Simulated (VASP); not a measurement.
# H2CClF: interstitial H from one void to a neighbouring one, part 5 of 5

How hard is this move in H2CClF: interstitial H from one void to a neighbouring one? Both ends are relaxed first, then a band of images between them. The start is a cell from a database of measured crystal structures.

VASP 6.6.1, plane waves and PAW; the level of theory is named at each step.

So far. Step 4 (Relax the start): The run ended after 48 ionic steps, 0.481 eV below its first step, once the forces on the free atoms met EDIFFG = -0.05. Step 5 (Relax the end): The run ended after 44 ionic steps, 0.419 eV below its first step, once the forces on the free atoms met EDIFFG = -0.05.

**6. Nudged elastic band**

Level of this step: LDA, spin-polarised, with small moments to start from; plane waves and PAW (Cl, F, C, H) (VASP).

Images on a straight line between the ends relax across the path, while springs keep them spaced along it.

Input file INCAR:

```
SYSTEM = H9C4Cl4F4
PREC = Normal
ENCUT = 400
EDIFF = 1E-05
NELM = 120
ISMEAR = 0
SIGMA = 0.05
LREAL = Auto
ALGO = Fast
GGA = CA
NBANDS = 74
ISPIN = 2
MAGMOM = 0 0.6 0.6 0 0 0 0 0 0 0 0 0 0 0 0 0 0 0 0 0 0.6
LWAVE = .FALSE.
LCHARG = .FALSE.
LASPH = .TRUE.
IMAGES = 3
SPRING = -5
IBRION = 1
POTIM = 0.3
NSW = 60
EDIFFG = -0.05
ISYM = 0
ISIF = 0
```

Input file POSCAR:

```
H9C4Cl4F4
1.0
    4.7437761552      3.8769136772     -0.0547400515
   -4.7437761552      3.8769136772      0.0547400515
   -2.0688444993      0.0000000000      6.1560845606
Cl F C H
4 4 4 9
Direct
    0.6372173402      0.8108027788      0.6401586299
    0.1846378611      0.3767214167      0.6116601263
    0.1112575414      0.9381444261      0.3870390753
    0.5925686479      0.4101680048      0.3792465454
    0.6040804815      0.8591595243      0.0103188297
    0.0918547825      0.3415320832      0.9828739289
    0.5999115586      0.3428887926      0.0074407778
    0.0820405439      0.8354066170      0.0171370873
    0.6363991399      0.9911236662      0.8112729411
    0.1456208423      0.5076742625      0.8081466733
    0.2471717953      0.8935831845      0.1910533958
    0.7495848953      0.3921374480      0.1936078991
    0.4929233315      0.0893828225      0.7365440151
    0.0028336071      0.6073478768      0.7342702285
    0.3441903343      0.7497701720      0.2701364534
    0.8519853354      0.2516702691      0.2687001178
    0.8047710340      0.0974560542      0.8345622727
    0.3078213506      0.6127762451      0.8643976441
    0.3529735176      0.0545700422      0.1337641613
    0.8530514075      0.5593016655      0.1506145966
    0.9982711888      0.9732239661      0.6355529581
```

Input file KPOINTS:

```
Automatic mesh
0
Gamma
2 2 2
0 0 0
```

Input file 00/POSCAR:

```
H9C4Cl4F4
1.0
    4.7437761552      3.8769136772     -0.0547400515
   -4.7437761552      3.8769136772      0.0547400515
   -2.0688444993      0.0000000000      6.1560845606
Cl F C H
4 4 4 9
Direct
    0.6372173402      0.8108027788      0.6401586299
    0.1846378611      0.3767214167      0.6116601263
    0.1112575414      0.9381444261      0.3870390753
    0.5925686479      0.4101680048      0.3792465454
    0.6040804815      0.8591595243      0.0103188297
    0.0918547825      0.3415320832      0.9828739289
    0.5999115586      0.3428887926      0.0074407778
    0.0820405439      0.8354066170      0.0171370873
    0.6363991399      0.9911236662      0.8112729411
    0.1456208423      0.5076742625      0.8081466733
    0.2471717953      0.8935831845      0.1910533958
    0.7495848953      0.3921374480      0.1936078991
    0.4929233315      0.0893828225      0.7365440151
    0.0028336071      0.6073478768      0.7342702285
    0.3441903343      0.7497701720      0.2701364534
    0.8519853354      0.2516702691      0.2687001178
    0.8047710340      0.0974560542      0.8345622727
    0.3078213506      0.6127762451      0.8643976441
    0.3529735176      0.0545700422      0.1337641613
    0.8530514075      0.5593016655      0.1506145966
    0.9982711888      0.9732239661      0.6355529581
```

Input file 01/POSCAR:

```
H9C4Cl4F4
1.0
    4.7437761552      3.8769136772     -0.0547400515
   -4.7437761552      3.8769136772      0.0547400515
   -2.0688444993      0.0000000000      6.1560845606
Cl F C H
4 4 4 9
Direct
    0.6432160949      0.8182659242      0.6352901270
    0.1857709596      0.3729863050      0.6115401026
    0.0987038174      0.9250696998      0.3799936148
    0.6019662830      0.4165588549      0.3815293342
    0.6011297556      0.8569561855      0.0055297065
    0.0895164142      0.3395608073      0.9819706396
    0.5973013658      0.3423638490      0.0099566684
    0.0892244749      0.8401991850      0.0100637480
    0.6379278038      0.9931633191      0.8097030737
    0.1454356282      0.5052653064      0.8078782214
    0.2459621067      0.8918501436      0.1902994659
    0.7515830596      0.3931297136      0.1927516302
    0.4952875246      0.0925269450      0.7346018007
    0.0030762378      0.6050522163      0.7323526341
    0.3435727351      0.7482806168      0.2683758473
    0.8535111947      0.2522722954      0.2673158046
    0.8060590340      0.0986363909      0.8380265171
    0.3076636893      0.6096783625      0.8649622617
    0.3518690167      0.0547222408      0.1415465165
    0.8550572331      0.5590566100      0.1459012930
    1.0547484448      1.0431845741      0.5663776180
```

Input file 02/POSCAR:

```
H9C4Cl4F4
1.0
    4.7437761552      3.8769136772     -0.0547400515
   -4.7437761552      3.8769136772      0.0547400515
   -2.0688444993      0.0000000000      6.1560845606
Cl F C H
4 4 4 9
Direct
    0.6492148496      0.8257290696      0.6304216240
    0.1869040581      0.3692511932      0.6114200788
    0.0861500934      0.9119949735      0.3729481542
    0.6113639180      0.4229497050      0.3838121230
    0.5981790298      0.8547528467      0.0007405832
    0.0871780458      0.3375895314      0.9810673504
    0.5946911731      0.3418389054      0.0124725590
    0.0964084060      0.8449917531      0.0029904087
    0.6394564677      0.9952029720      0.8081332062
    0.1452504140      0.5028563502      0.8076097694
    0.2447524182      0.8901171026      0.1895455360
    0.7535812239      0.3941219793      0.1918953613
    0.4976517176      0.0956710675      0.7326595863
    0.0033188686      0.6027565558      0.7304350398
    0.3429551359      0.7467910617      0.2666152412
    0.8550370540      0.2528743216      0.2659314914
    0.8073470340      0.0998167276      0.8414907614
    0.3075060280      0.6065804800      0.8655268792
    0.3507645158      0.0548744394      0.1493288717
    0.8570630588      0.5588115546      0.1411879894
    1.1112257007      1.1131451822      0.4972022780
```

Input file 03/POSCAR:

```
H9C4Cl4F4
1.0
    4.7437761552      3.8769136772     -0.0547400515
   -4.7437761552      3.8769136772      0.0547400515
   -2.0688444993      0.0000000000      6.1560845606
Cl F C H
4 4 4 9
Direct
    0.6552136042      0.8331922150      0.6255531211
    0.1880371566      0.3655160815      0.6113000551
    0.0735963693      0.8989202472      0.3659026937
    0.6207615531      0.4293405552      0.3860949119
    0.5952283040      0.8525495079     -0.0040485400
    0.0848396775      0.3356182555      0.9801640612
    0.5920809804      0.3413139617      0.0149884495
    0.1035923371      0.8497843212     -0.0040829306
    0.6409851316      0.9972426248      0.8065633388
    0.1450651998      0.5004473941      0.8073413175
    0.2435427296      0.8883840616      0.1887916061
    0.7555793882      0.3951142450      0.1910390924
    0.5000159106      0.0988151900      0.7307173719
    0.0035614993      0.6004608952      0.7285174454
    0.3423375366      0.7453015065      0.2648546350
    0.8565629134      0.2534763479      0.2645471782
    0.8086350340      0.1009970644      0.8449550058
    0.3073483668      0.6034825974      0.8660914968
    0.3496600149      0.0550266380      0.1571112270
    0.8590688844      0.5585664991      0.1364746858
    1.1677029566      1.1831057902      0.4280269380
```

Input file 04/POSCAR:

```
H9C4Cl4F4
1.0
    4.7437761552      3.8769136772     -0.0547400515
   -4.7437761552      3.8769136772      0.0547400515
   -2.0688444993      0.0000000000      6.1560845606
Cl F C H
4 4 4 9
Direct
    0.6612123589      0.8406553604      0.6206846181
    0.1891702551      0.3617809698      0.6111800314
    0.0610426453      0.8858455209      0.3588572332
    0.6301591882      0.4357314053      0.3883777007
    0.5922775781      0.8503461691     -0.0088376633
    0.0825013092      0.3336469796      0.9792607719
    0.5894707876      0.3407890181      0.0175043401
    0.1107762681      0.8545768892     -0.0111562699
    0.6425137955      0.9992822777      0.8049934714
    0.1448799857      0.4980384379      0.8070728656
    0.2423330410      0.8866510207      0.1880376762
    0.7575775525      0.3961065106      0.1901828235
    0.5023801037      0.1019593125      0.7287751575
    0.0038041300      0.5981652347      0.7265998510
    0.3417199374      0.7438119514      0.2630940289
    0.8580887727      0.2540783742      0.2631628650
    0.8099230340      0.1021774011      0.8484192502
    0.3071907055      0.6003847148      0.8666561144
    0.3485555140      0.0551788366      0.1648935822
    0.8610747100      0.5583214436      0.1317613822
    1.2241802126      1.2530663983      0.3588515979
```

PAW data sets: Cl, F, C and H (LDA family, release 64).

Run with:

```
$ mpirun -np 3 vasp_std
```

Log:

```text
[banner, memory and clock lines left out]
running    3 mpi-ranks, on    1 nodes
 each image running on    1 cores
[...]
01/POSCAR found :  4 types and      21 ions
 LDA part: xc-table for (Slater(with rela. corr.)+CA(PZ))
 , standard interpolation
[...]
00/POSCAR found :  4 types and      21 ions
[...]
04/POSCAR found :  4 types and      21 ions
 POSCAR, INCAR and KPOINTS ok, starting setup
[...]
entering main loop
       N       E                     dE             d eps       ncg     rms          rms(c)
DAV:   1     0.360718981565E+03    0.36072E+03   -0.33236E+04  2368   0.801E+02
DAV:   2    -0.757682702207E+02   -0.43649E+03   -0.41882E+03  2920   0.215E+02
DAV:   3    -0.103771671070E+03   -0.28003E+02   -0.27722E+02  2912   0.542E+01
DAV:   4    -0.104068761753E+03   -0.29709E+00   -0.29681E+00  2872   0.636E+00
[...]
RMM:  11    -0.988195748519E+02   -0.41066E-04   -0.15857E-03  2368   0.139E-01    0.923E-02
RMM:  12    -0.988195575342E+02    0.17318E-04   -0.22651E-04  2368   0.584E-02    0.449E-02
RMM:  13    -0.988195576838E+02   -0.14961E-06   -0.40571E-05  2252   0.226E-02
   1 F= -.98819558E+02 E0= -.98819558E+02  d E =-.988196E+02  mag=     0.9999
[... from here on, the cycles between the ionic steps are left out ...]
   2 F= -.98869062E+02 E0= -.98869062E+02  d E =-.495047E-01  mag=     1.0000
   6 F= -.98925396E+02 E0= -.98925396E+02  d E =0.140037E-01  mag=     1.0000
  11 F= -.98930674E+02 E0= -.98930674E+02  d E =-.186803E-01  mag=     1.0000
  16 F= -.98937126E+02 E0= -.98937126E+02  d E =-.944889E-03  mag=     1.0000
  21 F= -.98886781E+02 E0= -.98886781E+02  d E =0.271407E-01  mag=     1.0000
  26 F= -.98931013E+02 E0= -.98931013E+02  d E =0.112222E-02  mag=     1.0000
  31 F= -.98904224E+02 E0= -.98904224E+02  d E =0.814894E-02  mag=     1.0000
  36 F= -.98899531E+02 E0= -.98899531E+02  d E =-.161608E-03  mag=     1.0000
  41 F= -.98902549E+02 E0= -.98902549E+02  d E =0.878720E-03  mag=     1.0000
  46 F= -.98901696E+02 E0= -.98901696E+02  d E =0.333570E-02  mag=     1.0000
  51 F= -.98906677E+02 E0= -.98906677E+02  d E =-.564752E-02  mag=     1.0000
  56 F= -.98907172E+02 E0= -.98907172E+02  d E =-.676559E-02  mag=     1.0000
  59 F= -.98907197E+02 E0= -.98907197E+02  d E =-.160586E-02  mag=     1.0000
  60 F= -.98904245E+02 E0= -.98904245E+02  d E =0.295106E-02  mag=     1.0000
 BRION: g(F)=  0.161E-01 g(S)=  0.000E+00 retain N=  1 mean eig= 1.02
 eig:   1.022
```

The job ended after 48 min (3 MPI ranks of Intel Xeon Platinum 8488C (Sapphire Rapids), shared host; peak memory 0.69 GiB).

OUTCAR, selected parts (step 6):

```text
  tangential force (eV/A)        -0.476809
  left and right image   0.748553  0.762271 A

  tangential force (eV/A)        -0.459633
  left and right image   0.748512  0.759614 A

 spin component 1
 k-point     1 :       0.0000    0.0000    0.0000
  band No.  band energies     occupation
    ...
     37      -1.6974      1.00000
     38      -1.0792      1.00000
     39      -0.7562      1.00000
     40      -0.6805      1.00000
     41       1.7580      1.00000
     42       5.3065      0.00000
     43       5.7878      0.00000
     44       6.0016      0.00000
     45       6.0895      0.00000
     46       6.3411      0.00000
    ...

 k-point     2 :       0.5000    0.0000   -0.0000
  band No.  band energies     occupation
    ...
     37      -1.2819      1.00000
     38      -1.1456      1.00000
     39      -1.0515      1.00000
     40      -0.9934      1.00000
     41       1.8806      1.00000
     42       5.2905      0.00000
     43       5.7125      0.00000
     44       5.9940      0.00000
     45       6.0408      0.00000
     46       6.4591      0.00000
    ...

 POSITION                                       TOTAL-FORCE (eV/Angst)
 -----------------------------------------------------------------------------------
     -2.12884      5.69677      3.90177         0.004470      0.009900     -0.012870
     -2.17050      2.30431      3.76112        -0.001232      0.081736     -0.012103
     -4.68186      3.95600      2.32933        -0.075202      0.161795      0.042215
      0.09894      3.97557      2.34735         0.008705     -0.012326     -0.003915
     -1.21376      5.63923      0.02878         0.043042      0.016770     -0.011434
     -3.19753      1.65608      6.02472         0.021160      0.016536     -0.027931
      1.19209      3.62726      0.05555         0.008091      0.005126      0.000945
     -3.51421      3.62374      0.01367        -0.065197     -0.011841      0.017094
     -3.34959      6.32852      4.99047         0.009484      0.002372     -0.004907
     -3.39339      2.55383      4.99610        -0.001281      0.017025     -0.019457
     -3.39910      4.39825      1.14718         0.005008      0.059253     -0.042750
      1.31410      4.43819      1.16400         0.005166     -0.000008      0.006773
      0.40133      2.28522      4.48397         0.011167     -0.009425      0.002291
     -4.38206      2.37207      4.54193         0.010968      0.035143     -0.006405
[...]
-----------------------------------------------------------------------------------
    total drift:                               -0.006523      0.002430      0.005493

  FREE ENERGIE OF THE ION-ELECTRON SYSTEM (eV)
  ---------------------------------------------------
  free  energy   TOTEN  =       -98.9042454489 eV

  energy  without entropy=      -98.9042454489  energy(sigma->0) =      -98.90424545

  tangential force (eV/A)        -0.477549
  left and right image   0.749357  0.762643 A

[... 5 parts as in an earlier step ...]

[... 15 further parts left out ...]
[key lines of the parts left out:]
E-fermi :   2.3757
```

CONTCAR:

```
H9C4Cl4F4
   1.00000000000000
     4.7437761552000000    3.8769136772000001   -0.0547400515000000
    -4.7437761552000000    3.8769136772000001    0.0547400515000000
    -2.0688444992999999    0.0000000000000000    6.1560845606000001
  Cl              F               C               H
     4     4     4     9
Direct
     0.6481931926190773    0.8212145604247744    0.6322688788104944
     0.2012637021251096    0.3931041072270611    0.6092546421618837
     0.0976340611128865    0.9227648291586850    0.3710415836981672
     0.6066630021208437    0.4187836746107456    0.3829765225920193
     0.5998773895666923    0.8546898294502068    0.0024094231779367
     0.0894827671213528    0.3376826561442743    0.9764533901085939
     0.5959145532549991    0.3396901104495397    0.0113016182835850
     0.0959911410297684    0.8387067596839578   -0.0043833805337943
     0.6392131691514557    0.9931468354749599    0.8075092712314713
     0.1479633924930492    0.5107647359783010    0.8083457502356469
     0.2483647450667866    0.8861064733512477    0.1806783273829806
     0.7528257675422011    0.3919482641525001    0.1922896555553115
     0.4966347657410871    0.0928087674581431    0.7319705438994442
     0.0037583703088285    0.6080864074101010    0.7324218801460963
     0.3462504001056401    0.7428608666867389    0.2598451173211499
     0.8540753716084410    0.2504121573830267    0.2677889627285675
     0.8064702081977065    0.0997221311252243    0.8396626414248682
     0.3081659708724164    0.6140603962917413    0.8715593943940680
     0.3537341990328990    0.0516594632676279    0.1383571807523970
     0.8560375364046815    0.5575330277128443    0.1426283575292601
     0.0441807572601942    0.0653852126106450    0.5747672869198921
```

The band used up its steps before its forces met the threshold, so no barrier is taken from it.

**7. What came out**

```
result : none
```

The session ends without its result: «nudged elastic band» used up its steps.

[Lines on the potential files, build, host, timing and source positions are cut from VASP's logs without a mark.]

[Logs are printed without paths, hosts, clocks, repeated set-up lines and the standing remarks that a program may print on its own settings, such as how far it seeks lower states.]

[Hosts, paths, dates, database ids (printed as entryN), source tags and the programs' standing remarks are cut or masked in the printed files.]

[Runs that stopped without an error message from VASP are left out.]
